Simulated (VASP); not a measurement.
# Ac (Fm-3m) in VASP: a series of runs

Ac is run at these levels: LDA+U; tasks: single point.

All numbers are computed with VASP 6.6.1; they aren't measurements. Logs are shortened: lines on timing, memory, paths and dates and some standing lists are left out, and cuts for length are marked.

**1. The cell of the first run**

It takes space group Fm-3m (No. 225, cubic). Conventional cell: a = 5.239 Å, b = 5.239 Å, c = 5.239 Å, α = 90.00°, β = 90.00°, γ = 90.00°. Ac (site symmetry m-3m) has 12 Ac at 3.70 Å within 4.9 Å.

**2. Single point, LDA+U (35.95 Å³/atom)**

Input file INCAR:

```
  PREC = Accurate
  ENCUT = 520
  EDIFF = 1E-6
  ISMEAR = 1
  SIGMA = 0.1
  LREAL = F
  LASPH = T
  NELM = 150
  ALGO = Normal
  ISIF = 2
  LWAVE = F
  LCHARG = T
  LMAXMIX = 6
  LDAU = T
  LDAUTYPE = 2
  LDAUL = 3
  LDAUU = 5
  LDAUJ = 0
  LDAUPRINT = 1
  LELF = T
  LVHAR = T
  NBANDS = 12
```

Input file KPOINTS:

```
Automatic mesh
0
Gamma
  9 9 9
```

Input file POSCAR:

```
Ac
1.0
    0.0000000000      2.6196104654      2.6196104654
    2.6196104654      0.0000000000      2.6196104654
    2.6196104654      2.6196104654      0.0000000000
Ac
1
Direct
    0.0000000000      0.0000000000      0.0000000000
```

Potentials or basis: VASP PAW LDA potentials, release 64 (Ac).

Launch:

```bash
$ cat potpaw_LDA.64/Ac/POTCAR > POTCAR
$ mpirun -np 1 vasp_std > vasp.out
```

OUTCAR:

```text
PREC = Accurate
   ENCUT = 520
   EDIFF = 1E-6
   ISMEAR = 1
   LREAL = F
   LASPH = T
   NELM = 150
   ISIF = 2

 ion  position               nearest neighbor table
   1  0.000  0.000  0.000-

  LATTYP: Found a face centered cubic cell.
 ALAT       =     5.2392209308

  Lattice vectors:

 A1 = (   0.0000000000,   2.6196104654,   2.6196104654)
 A2 = (   2.6196104654,   0.0000000000,   2.6196104654)
 A3 = (   2.6196104654,   2.6196104654,   0.0000000000)

Analysis of symmetry for initial positions (statically):
=====================================================================
 Subroutine PRICEL returns:
 Original cell was already a primitive cell.

 Routine SETGRP: Setting up the symmetry group for a
 face centered cubic supercell.

 Subroutine GETGRP returns: Found 48 space group operations
 (whereof 48 operations were pure point group operations)
 out of a pool of 48 trial point group operations.

The static configuration has the point symmetry O_h .

Analysis of symmetry for dynamics (positions and initial velocities):
=====================================================================
 Subroutine PRICEL returns:
 Original cell was already a primitive cell.

 Routine SETGRP: Setting up the symmetry group for a
 face centered cubic supercell.

 Subroutine GETGRP returns: Found 48 space group operations
 (whereof 48 operations were pure point group operations)
 out of a pool of 48 trial point group operations.

The dynamic configuration has the point symmetry O_h .

 Subroutine INISYM returns: Found 48 space group operations
 (whereof 48 operations are pure point group operations),
 and found     1 'primitive' translations

----------------------------------------------------------------------------------------

                                     Primitive cell

  volume of cell :      35.9534
[... 162 lines left out ...]
  o =  0.0036  v =  0.4457  0.0000  0.3452  0.7768 -0.1718  0.0000  0.2218  0.0000  0.0000  0.0000  0.0000  0.0000  0.0000  0.0000      0.0000  0.0000  0.0000  0.0000  0.0000  0.0000  0.0000  0.0000  0.0000  0.0000  0.0000  0.0000  0.0000  0.0000
  o =  0.0036  v =  0.2560 -0.0000  0.1983 -0.5204 -0.4839 -0.0000  0.6247  0.0000  0.0000  0.0000  0.0000  0.0000  0.0000  0.0000      0.0000  0.0000  0.0000  0.0000  0.0000  0.0000  0.0000  0.0000  0.0000  0.0000  0.0000  0.0000  0.0000  0.0000
  o =  0.0036  v =  0.0000  0.0000  0.0000  0.0000  0.0000  0.0000  0.0000  0.2560 -0.0000  0.1983 -0.5204 -0.4839 -0.0000  0.6247      0.0000  0.0000  0.0000  0.0000  0.0000  0.0000  0.0000  0.0000  0.0000  0.0000  0.0000  0.0000  0.0000  0.0000
  o =  0.0036  v =  0.0000  0.0000  0.0000  0.0000  0.0000  0.0000  0.0000  0.6007  0.0000  0.4653 -0.3545  0.3337 -0.0000 -0.4308      0.0000  0.0000  0.0000  0.0000  0.0000  0.0000  0.0000  0.0000  0.0000  0.0000  0.0000  0.0000  0.0000  0.0000
  o =  0.0036  v =  0.6007  0.0000  0.4653 -0.3545  0.3337 -0.0000 -0.4308  0.0000  0.0000  0.0000  0.0000  0.0000  0.0000  0.0000      0.0000  0.0000  0.0000  0.0000  0.0000  0.0000  0.0000  0.0000  0.0000  0.0000  0.0000  0.0000  0.0000  0.0000
  o =  0.0049  v =  0.0000  0.0000  0.0000  0.0000  0.0000  0.0000  0.0000 -0.0000  1.0000 -0.0000 -0.0000 -0.0000  0.0000  0.0000      0.0000  0.0000  0.0000  0.0000  0.0000  0.0000  0.0000  0.0000  0.0000  0.0000  0.0000  0.0000  0.0000  0.0000
  o =  0.0049  v = -0.0000  1.0000 -0.0000 -0.0000 -0.0000  0.0000  0.0000  0.0000  0.0000  0.0000  0.0000  0.0000  0.0000  0.0000      0.0000  0.0000  0.0000  0.0000  0.0000  0.0000  0.0000  0.0000  0.0000  0.0000  0.0000  0.0000  0.0000  0.0000

 number of electron      10.9999999 magnetization

 Free energy of the ion-electron system (eV)
  ---------------------------------------------------
  ext. energy  EPLUGINS =         0.00000000
  ---------------------------------------------------
  free energy    TOTEN  =        -4.46642634 eV

  energy without entropy =       -4.46627267  energy(sigma->0) =       -4.46637512

 E-fermi :   7.9256     XC(G=0): -10.5424

 val. band max:        7.8272262931   @ k =  -0.2222   0.3333   0.1111
 cond. band min:       7.9485141288   @ k =  -0.3333   0.3333   0.1111
 fundamental gap:      0.1212878357
 Fermi energy:         7.9256338432

 k-point     1 :       0.0000    0.0000    0.0000
  band No.  band energies     occupation
      1     -27.4687      2.00000
      2      -6.1454      2.00000
      3      -6.1454      2.00000
      4      -6.1454      2.00000
      5       3.5661      2.00000
      6       9.4946     -0.00000
      7       9.4946     -0.00000
      8       9.4946     -0.00000
      9      11.4724      0.00000
     10      12.7839      0.00000
     11      12.7839      0.00000
     12      13.5933      0.00000
[... 331 lines left out ...]
 k-point    24 :       0.4444    0.4444    0.0000
  band No.  band energies     occupation
      1     -27.1663      2.00000
      2      -8.3358      2.00000
      3      -6.9990      2.00000
      4      -6.9990      2.00000
      5       5.2763      2.00000
      6       6.0180      2.00000
      7      12.2926      0.00000
      8      13.5644      0.00000
      9      13.5644      0.00000
     10      14.4625      0.00000
     11      15.8400      0.00000
     12      15.8778      0.00000

 [... further k-points ...]

------------------------ aborting loop because EDIFF is reached ----------------------------------------

  FORCE on cell =-STRESS in cart. coord.  units (eV):
  Direction    XX          YY          ZZ          XY          YZ          ZX
  --------------------------------------------------------------------------------------
  -------------------------------------------------------------------------------------
  Total        1.4140124      1.4140124      1.4140124     -0.0000000     -0.0000000      0.0000000
  in kB       63.0120558     63.0120558     63.0120558     -0.0000000     -0.0000000      0.0000000
  external PRESSURE =      63.0120558 kB  Pullay stress =       0.0000000 kB

 VOLUME and BASIS-vectors are now :
 -----------------------------------------------------------------------------
  energy-cutoff  :      520.00
  volume of cell :       35.95
      direct lattice vectors                 reciprocal lattice vectors
     0.000000000  2.619610465  2.619610465    -0.190868072  0.190868072  0.190868072
     2.619610465  0.000000000  2.619610465     0.190868072 -0.190868072  0.190868072
     2.619610465  2.619610465  0.000000000     0.190868072  0.190868072 -0.190868072

 POSITION                                       TOTAL-FORCE (eV/Angst)
 -----------------------------------------------------------------------------------
      0.00000      0.00000      0.00000         0.000000      0.000000      0.000000
 -----------------------------------------------------------------------------------
    total drift:                                0.000000      0.000000      0.000000

  FREE ENERGIE OF THE ION-ELECTRON SYSTEM (eV)
  ---------------------------------------------------
  free  energy   TOTEN  =        -4.4664263429 eV

  energy  without entropy=       -4.4662726725  energy(sigma->0) =       -4.46637512
```

OSZICAR:

```text
N       E                     dE             d eps       ncg     rms          rms(c)
DAV:   1     0.828755847250E+02    0.82876E+02   -0.43862E+03   840   0.788E+02
DAV:   2     0.155056456387E+01   -0.81325E+02   -0.79144E+02   924   0.201E+02
DAV:   3    -0.436165190208E+01   -0.59122E+01   -0.57306E+01  1464   0.569E+01
DAV:   4    -0.453925820238E+01   -0.17761E+00   -0.17712E+00  1256   0.953E+00
DAV:   5    -0.454702533880E+01   -0.77671E-02   -0.77644E-02  1292   0.150E+00    0.892E+00
DAV:   6    -0.449297494729E+01    0.54050E-01   -0.50722E-02  1320   0.121E+00    0.535E+00
DAV:   7    -0.446666955605E+01    0.26305E-01   -0.68700E-02  1248   0.134E+00    0.349E-01
DAV:   8    -0.446641096143E+01    0.25859E-03   -0.43693E-03  1144   0.486E-01    0.268E-02
DAV:   9    -0.446642887017E+01   -0.17909E-04   -0.20180E-04  1272   0.108E-01    0.814E-03
DAV:  10    -0.446642564528E+01    0.32249E-05   -0.19994E-05  1296   0.280E-02    0.506E-03
DAV:  11    -0.446642634285E+01   -0.69757E-06   -0.18244E-06  1100   0.888E-03
   1 F= -.44664263E+01 E0= -.44663751E+01  d E =-.153670E-03
```

Run time: 7.6 s. Hardware: 1 thread of Intel Xeon 6975P-C (Granite Rapids), shared host; peak memory 0.15 GiB.

What came out:

```
Free energy            : -4.4664 eV
Pressure               : 6.3 GPa
Band gap on the k mesh : zero (an odd number of electrons rules out a gap without spin polarisation)
```

Eigenvalues of the final occupation matrices:
```
    site  spin  trace                         eigenvalues
site 1 f     1   0.02  0.00 0.00 0.00 0.00 0.00 0.00 0.00
site 1 f     2   0.02  0.00 0.00 0.00 0.00 0.00 0.00 0.00
```

Caveat: the cell stands under pressure; spin-orbit coupling is left out, which moves the levels of the heavy elements; U without spin polarisation on a metal has little footing; the U is typed as a test and isn't derived for this compound.

**3. Single point, LDA+U (38.20 Å³/atom)**

This run uses another cell than the first one, of 38.20 Å³/atom.

Input file INCAR:

```
PREC     = Accurate       # precision mode
ENCUT    = 520            # plane-wave cutoff, eV
EDIFF    = 1E-7           # SCF threshold, eV
ISMEAR   = 1              # smearing method
SIGMA    = 0.1            # smearing width, eV
LREAL    = False          # projectors in reciprocal space
LASPH    = True           # aspherical terms in the spheres
NELM     = 150            # most SCF steps
ALGO     = Normal         # electronic algorithm
ISIF     = 2              # what is computed and relaxed
LWAVE    = False          # write WAVECAR
LCHARG   = False          # write CHGCAR
LMAXMIX  = 6              # l up to which the mixer works
LDAU     = True           # DFT+U
LDAUTYPE = 2            
LDAUL    = 3              # shell
LDAUU    = 5              # U, eV
LDAUJ    = 0            
LDAUPRINT= 1            
GGA      = CA             # functional
NBANDS   = 12             # bands
```

KPOINTS is that of step 2.

Input file POSCAR:

```
Ac
1.0
    0.0000000000      2.6730866052      2.6730866052
    2.6730866052      0.0000000000      2.6730866052
    2.6730866052      2.6730866052      0.0000000000
Ac
1
Direct
    0.0000000000      0.0000000000      0.0000000000
```

Potentials or basis: VASP PAW LDA potentials, release 64 (Ac).

Launch:

```bash
$ cat potpaw_LDA.64/Ac/POTCAR > POTCAR
$ mpirun -np 1 vasp_std > vasp.out
```

Run time: 7.7 s. Hardware: 1 thread of Intel Xeon 6975P-C (Granite Rapids), shared host; peak memory 0.15 GiB.

Results (log left out):

- Free energy: -4.5335 eV
- Pressure: 3.5 GPa
- Band gap on the k mesh: zero (an odd number of electrons rules out a gap without spin polarisation)

Levels at points of the mesh, in eV from the Fermi level:
```
           k point  band 3  band 4  band 5  band 6  band 7  band 8
(0.00, 0.00, 0.00)  -14.22  -14.22   -4.31    1.58    1.58    1.58
```

Eigenvalues of the final occupation matrices:
| site | spin | trace | eigenvalues |
| --- | --- | --- | --- |
| site 1 f | 1 | 0.02 | 0.00 0.00 0.00 0.00 0.00 0.00 0.00 |
| site 1 f | 2 | 0.02 | 0.00 0.00 0.00 0.00 0.00 0.00 0.00 |

Caveat: the cell stands under pressure; spin-orbit coupling is left out, which moves the levels of the heavy elements; U without spin polarisation on a metal has little footing; the U is typed as a test and isn't derived for this compound.
